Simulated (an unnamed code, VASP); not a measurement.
# Cross-check of InP between VASP and the unnamed code, part 2 of 2

Aim: how closely do two programs agree when they are given the same cell, functional and k mesh?

VASP 6.6.1 and the unnamed code.

So far: Set-up; the unnamed code: single point, PBE with D3(BJ).

The database entry behind the starting cell differs from later determinations by our own check (0.1 to 0.3 % short, probably kX units), so it need not match the best structure at ambient conditions.

## 3. VASP: single point, PBE with D3(BJ)

Level of this step: PBE with D3(BJ); plane waves and PAW (P, In) (VASP).

The same cell, functional, mesh and smearing now go to VASP, with its own data sets and cutoff.

Lines of VASP's logs that name or quote its potential files are left out.

File INCAR:

```
SYSTEM = InP
PREC = Normal
ENCUT = 400
EDIFF = 1E-06
NELM = 120
ISMEAR = 0
SIGMA = 0.05
LREAL = Auto
ALGO = Fast
GGA = PE
IVDW = 12
NBANDS = 68
LORBIT = 11
LWAVE = .FALSE.
LCHARG = .TRUE.
IDIPOL = 3
LDIPOL = .TRUE.
DIPOL = 0.5 0.5 0.422
LVHAR = .TRUE.
LVACPOTAV = .TRUE.
LELF = .TRUE.
NEDOS = 1500
```

File POSCAR:

```
InP
1.0
    8.2887056891      0.0000000000      0.0000000000
   -4.1443528445      7.1782296912      0.0000000000
    0.0000000000      0.0000000000     24.0414124097
P In
8 8
Direct
    0.5000000000      0.0000000000      0.3302634600
    0.5000000000      0.5000000000      0.3302634600
    0.0000000000      0.0000000000      0.3302634600
    0.0000000000      0.5000000000      0.3302634600
    0.6666666700      0.8333333300      0.4814175765
    0.6666666700      0.3333333300      0.4814175765
    0.1666666700      0.8333333300      0.4814175765
    0.1666666700      0.3333333300      0.4814175765
    0.1666666700      0.8333333300      0.3654511800
    0.1666666700      0.3333333300      0.3654511800
    0.6666666700      0.8333333300      0.3654511800
    0.6666666700      0.3333333300      0.3654511800
    0.3333333300      0.6666666700      0.5116810451
    0.3333333300      0.1666666700      0.5116810451
    0.8333333300      0.6666666700      0.5116810451
    0.8333333300      0.1666666700      0.5116810451
```

File KPOINTS:

```
Automatic mesh
0
Gamma
2 2 1
0 0 0
```

PAW data sets: P and In (PBE family, release 64).

Started as:

```
> mpirun -np 4 vasp_std
```

Numbers of over 12 decimals in the logs are rounded to 6 here.

The log of the run:

```text
[banner, memory and clock lines left out]
running    4 mpi-ranks, on    1 nodes
 distrk:  each k-point on    4 cores,    1 groups
 distr:  one band on    1 cores,    4 groups

 POSCAR found type information on POSCAR P In
 POSCAR found :  2 types and      16 ions
 LDA part: xc-table for (Slater+PW92), standard interpolation
 POSCAR, INCAR and KPOINTS ok, starting setup
 FFT: planning ... GRIDC
 FFT: planning ... GRID_SOFT
 FFT: planning ... GRID
 WAVECAR not read
 entering main loop
       N       E                     dE             d eps       ncg     rms          rms(c)
DAV:   1     0.328929424804E+03    0.32893E+03   -0.14958E+04   272   0.518E+02
DAV:   2    -0.815194055629E+01   -0.33708E+03   -0.30233E+03   392   0.110E+02
DAV:   3    -0.633383144582E+02   -0.55186E+02   -0.53961E+02   344   0.440E+01
DAV:   4    -0.659577076835E+02   -0.26194E+01   -0.26090E+01   360   0.118E+01
DAV:   5    -0.660279370715E+02   -0.70229E-01   -0.70161E-01   352   0.193E+00    0.159E+01
RMM:   6    -0.606587961790E+02    0.53691E+01   -0.50821E+00   342   0.363E+00    0.941E+00
RMM:   7    -0.610783105256E+02   -0.41951E+00   -0.13812E+00   286   0.217E+00    0.583E+00
RMM:   8    -0.598164606503E+02    0.12618E+01   -0.84790E-01   358   0.173E+00    0.165E+00
RMM:   9    -0.598626434761E+02   -0.46183E-01   -0.20998E-01   363   0.101E+00    0.187E+00
RMM:  10    -0.597660423682E+02    0.96601E-01   -0.39895E-02   359   0.502E-01    0.626E-01
RMM:  11    -0.597441731435E+02    0.21869E-01   -0.10157E-02   392   0.257E-01    0.527E-01
RMM:  12    -0.597343621765E+02    0.98110E-02   -0.29613E-03   365   0.119E-01    0.333E-01
RMM:  13    -0.597247028854E+02    0.96593E-02   -0.39357E-03   367   0.122E-01    0.744E-02
RMM:  14    -0.597267918673E+02   -0.20890E-02   -0.16875E-03   352   0.815E-02    0.146E-01
[...]
RMM:  21    -0.597283005047E+02   -0.10405E-03   -0.54402E-06   337   0.376E-03    0.157E-03
RMM:  22    -0.597283053987E+02   -0.48939E-05   -0.13744E-06   318   0.211E-03    0.240E-03
RMM:  23    -0.597283146617E+02   -0.92630E-05   -0.69211E-07   301   0.144E-03    0.904E-04
RMM:  24    -0.597283170630E+02   -0.24014E-05   -0.22739E-07   280   0.901E-04    0.270E-04
RMM:  25    -0.597283215338E+02   -0.44708E-05   -0.17823E-07   273   0.692E-04    0.991E-04
RMM:  26    -0.597283227018E+02   -0.11679E-05   -0.29966E-08   211   0.483E-04    0.554E-04
RMM:  27    -0.597283250143E+02   -0.23125E-05   -0.41326E-08   232   0.515E-04    0.129E-04
RMM:  28    -0.597283253613E+02   -0.34701E-06   -0.57777E-09   187   0.443E-04
|                                                                             |
|           W    W    AA    RRRRR   N    N  II  N    N   GGGG   !!!           |
|           W    W   A  A   R    R  NN   N  II  NN   N  G    G  !!!           |
|           W    W  A    A  R    R  N N  N  II  N N  N  G       !!!           |
|           W WW W  AAAAAA  RRRRR   N  N N  II  N  N N  G  GGG   !            |
|           WW  WW  A    A  R   R   N   NN  II  N   NN  G    G                |
|           W    W  A    A  R    R  N    N  II  N    N   GGGG   !!!           |
|                                                                             |
|     Did not find any points to average over, which means that no vacuum     |
|     field-free region was found. Please increase the size of  your cell     |
|     in the dimension of the dipole correction to obtain accurate            |
|     workfunction values.                                                    |
|                                                                             |

   1 F= -.63004149E+02 E0= -.62996156E+02  d E =-.159864E-01
```

OUTCAR, selected parts (step 3):

```text
ion  position               nearest neighbor table
   1  0.500  0.000  0.330-  12 2.54   9 2.54  11 2.54
   2  0.500  0.500  0.330-  11 2.54  10 2.54  12 2.54
   3  0.000  0.000  0.330-  10 2.54  11 2.54   9 2.54
   4  0.000  0.500  0.330-   9 2.54  12 2.54  10 2.54
   5  0.667  0.833  0.481-  15 2.50  16 2.50  13 2.50  11 2.79
   6  0.667  0.333  0.481-  16 2.50  15 2.50  14 2.50  12 2.79
   7  0.167  0.833  0.481-  13 2.50  14 2.50  15 2.50   9 2.79
   8  0.167  0.333  0.481-  14 2.50  13 2.50  16 2.50  10 2.79
   9  0.167  0.833  0.365-   4 2.54   1 2.54   3 2.54   7 2.79
  10  0.167  0.333  0.365-   3 2.54   2 2.54   4 2.54   8 2.79
  11  0.667  0.833  0.365-   2 2.54   3 2.54   1 2.54   5 2.79
  12  0.667  0.333  0.365-   1 2.54   4 2.54   2 2.54   6 2.79
  13  0.333  0.667  0.512-   7 2.50   8 2.50   5 2.50
  14  0.333  0.167  0.512-   8 2.50   7 2.50   6 2.50
  15  0.833  0.667  0.512-   5 2.50   6 2.50   7 2.50
  16  0.833  0.167  0.512-   6 2.50   5 2.50   8 2.50

  LATTYP: Found a hexagonal cell.
 ALAT       =     8.2887056891
 C/A-ratio  =     2.9005026009

 Subroutine GETGRP returns: Found  6 space group operations
 (whereof  6 operations were pure point group operations)

The static configuration has the point symmetry C_3v.

 Found      2 irreducible k-points:

   k-points           NKPTS =      2   k-points in BZ     NKDIM =      2   number of bands    NBANDS=     68

   dimension x,y,z NGX =    42 NGY =   42 NGZ =  120
   dimension x,y,z NGXF=    84 NGYF=   84 NGZF=  240

   ENCUT  =  400.0 eV  29.40 Ry    5.42 a.u.  13.52 13.52 39.21*2*pi/ulx,y,z

   NELECT =      64.0000    total number of electrons

 k-points in reciprocal lattice and weights: Automatic mesh
   0.00000000  0.00000000  0.00000000       0.250
   0.50000000 -0.00000000  0.00000000       0.750

 dipolmoment           0.000000      0.000000     -0.905121 electrons x Angstroem

 average (electrostatic) potential at core
       1 -89.3939       2 -89.3939       3 -89.3939       4 -89.3939       5 -91.0104
       6 -91.0104       7 -91.0104       8 -91.0104       9 -43.7553      10 -43.7553
      11 -43.7553      12 -43.7553      13 -45.2619      14 -45.2619      15 -45.2619
      16 -45.2619

 E-fermi :  -1.7338

 k-point     1 :       0.0000    0.0000    0.0000
  band No.  band energies     occupation
    ...
     28      -2.8413      2.00000
     29      -2.8413      2.00000
     30      -2.8413      2.00000
     31      -1.7760      1.76744
     32      -1.7760      1.76743
     33      -1.6520      0.02065
     34      -1.5565      0.00000
     35      -1.5565      0.00000
     36      -1.5565      0.00000
     37      -0.7475      0.00000
    ...

 k-point     2 :       0.5000   -0.0000    0.0000
  band No.  band energies     occupation
    ...
     28      -2.8899      2.00000
     29      -2.4720      2.00000
     30      -2.4720      2.00000
     31      -2.3404      2.00000
     32      -2.3404      2.00000
     33      -1.6706      0.07408
     34      -1.6706      0.07408
     35      -1.3753      0.00000
     36      -1.3753      0.00000
     37      -0.1358      0.00000
    ...

 Edisp (eV)   -3.27582

  Total       7.19683     7.19683    -1.64546     0.00000     0.00000     0.00000
  in kB       8.06098     8.06098    -1.84303     0.00000     0.00000     0.00000
  external pressure =        4.76 kB  Pullay stress =        0.00 kB

  energy-cutoff  :      400.00
  volume of cell :     1430.42
      direct lattice vectors                 reciprocal lattice vectors
     8.288705689  0.000000000  0.000000000     0.120646098  0.069655057  0.000000000
    -4.144352845  7.178229691  0.000000000     0.000000000  0.139310114  0.000000000
     0.000000000  0.000000000 24.041412410     0.000000000  0.000000000  0.041594894

 POSITION                                       TOTAL-FORCE (eV/Angst)
 -----------------------------------------------------------------------------------
      4.14435      0.00000      7.94000         0.000000     -0.000000      0.401901
      2.07218      3.58911      7.94000         0.000000     -0.000000      0.401901
      0.00000      0.00000      7.94000         0.000000     -0.000000      0.401901
     -2.07218      3.58911      7.94000         0.000000     -0.000000      0.401901
      2.07218      5.98186     11.57396         0.000000     -0.000000     -0.021844
      4.14435      2.39274     11.57396         0.000000     -0.000000     -0.021844
     -2.07218      5.98186     11.57396        -0.000000      0.000000     -0.021844
      0.00000      2.39274     11.57396        -0.000000      0.000000     -0.021844
     -2.07218      5.98186      8.78596         0.000000     -0.000000     -0.359592
      0.00000      2.39274      8.78596         0.000000     -0.000000     -0.359592
      2.07218      5.98186      8.78596         0.000000     -0.000000     -0.359592
      4.14435      2.39274      8.78596         0.000000     -0.000000     -0.359592
     -0.00000      4.78549     12.30154        -0.000000      0.000000     -0.020465
      2.07218      1.19637     12.30154        -0.000000      0.000000     -0.020465
      4.14435      4.78549     12.30154        -0.000000      0.000000     -0.020465
      6.21653      1.19637     12.30154        -0.000000      0.000000     -0.020465
 -----------------------------------------------------------------------------------
    total drift:                               -0.000040      0.000027     -0.022784

  FREE ENERGIE OF THE ION-ELECTRON SYSTEM (eV)
  ---------------------------------------------------
  free  energy   TOTEN  =       -63.0041491885 eV

  energy  without entropy=      -62.9881627387  energy(sigma->0) =      -62.99615596

 vacuum level on the upper side and lower side of the slab         1.048         3.800

 total charge
# of ion       s       p       d       tot
------------------------------------------
    1        1.069   1.407   0.000   2.477
    2        1.069   1.407   0.000   2.477
    3        1.069   1.407   0.000   2.477
    4        1.069   1.407   0.000   2.477
    5        1.063   1.446   0.000   2.509
    6        1.063   1.446   0.000   2.509
    7        1.063   1.446   0.000   2.509
    8        1.063   1.446   0.000   2.509
    9        1.212   1.367   0.212   2.791
   10        1.212   1.367   0.212   2.791
   11        1.212   1.367   0.212   2.791
   12        1.212   1.367   0.212   2.791
   13        1.259   1.305   0.191   2.755
   14        1.259   1.305   0.191   2.755
   15        1.259   1.305   0.191   2.755
   16        1.259   1.305   0.191   2.755
--------------------------------------------------
tot         18.413  22.100   1.611  42.125
```

The data set In keeps the semicore shell frozen, which is cheaper and a little less accurate.

## 4. Differences

Known differences besides the PAW data sets themselves: the data sets hold 144 valence electrons in the unnamed code (default PAW (the set named soft_2) files) and 64 in VASP; the cutoff is 420 eV in the unnamed code and 400 eV in VASP (PREC = Normal, projectors in real space); VASP leaves aspherical gradient terms in its spheres out (LASPH is not set), the unnamed code keeps them. Total energies have different zeros and are not compared.

Compared:

```tsv
quantity	unnamed code	VASP	difference
gap on the k mesh (eV)	0.107	0.105	+0.002
```

Forces on 10 of the 16 atoms, picked by the larger force of the two programs (eV/Å; atoms numbered as in POSCAR):

```tsv
atom	unnamed code x, y, z	VASP x, y, z
P1	0.000, 0.000, 0.533	0.000, 0.000, 0.402
P2	0.000, 0.000, 0.533	0.000, 0.000, 0.402
P3	0.000, 0.000, 0.533	0.000, 0.000, 0.402
P4	0.000, 0.000, 0.533	0.000, 0.000, 0.402
In9	0.000, 0.000, -0.449	0.000, 0.000, -0.360
In10	0.000, 0.000, -0.449	0.000, 0.000, -0.360
In11	0.000, 0.000, -0.449	0.000, 0.000, -0.360
In12	0.000, 0.000, -0.449	0.000, 0.000, -0.360
In13	0.000, 0.000, -0.137	0.000, 0.000, -0.020
In15	0.000, 0.000, -0.137	0.000, 0.000, -0.020
```

The forces differ by 61 meV/Å r.m.s., which is 39.0 % of the r.m.s. force of 0.16 eV/Å (both taken over all components).

## 5. Looking for the cause

The difference is large enough to ask for its cause, so further runs change the set-up of one program at a time, as the table lists.

```tsv
run	r.m.s. force difference (meV/Å)
as above	61
The unnamed code's larger PAW set (cutoff 620 eV)	61
norm-conserving potentials (cutoff 952 eV)	58
```

Wall times of the further runs, in the table's order: the unnamed code 15 s and the unnamed code 21 s, on 4 threads of Arm Neoverse V2, shared host.

## 6. Results

* r.m.s. force difference (single point, PBE with D3(BJ)): 61 meV/Å

**Reading.** The r.m.s. force difference is 61 meV/Å (single point, PBE with D3(BJ)), beyond the 12 meV/Å picked in this series as the mark of a large difference. For single point, PBE with D3(BJ): no further run halves the r.m.s. force difference; only the unnamed code's side was varied, and the unnamed code's runs with other potentials lie closer to each other than to VASP, which for this quantity points to VASP's side; this was not tested here. How closely two codes agree says nothing of how well the functional describes the real material.

[Lines on the potential files, build, host, timing and source positions are cut from VASP's logs without a mark.]

[Logs are printed without paths, hosts, clocks, repeated set-up lines and the standing remarks that a program may print on its own settings, such as how far it seeks lower states.]

[Hosts, paths, dates, database ids (printed as entryN), source tags and the programs' standing remarks are cut or masked in the printed files.]
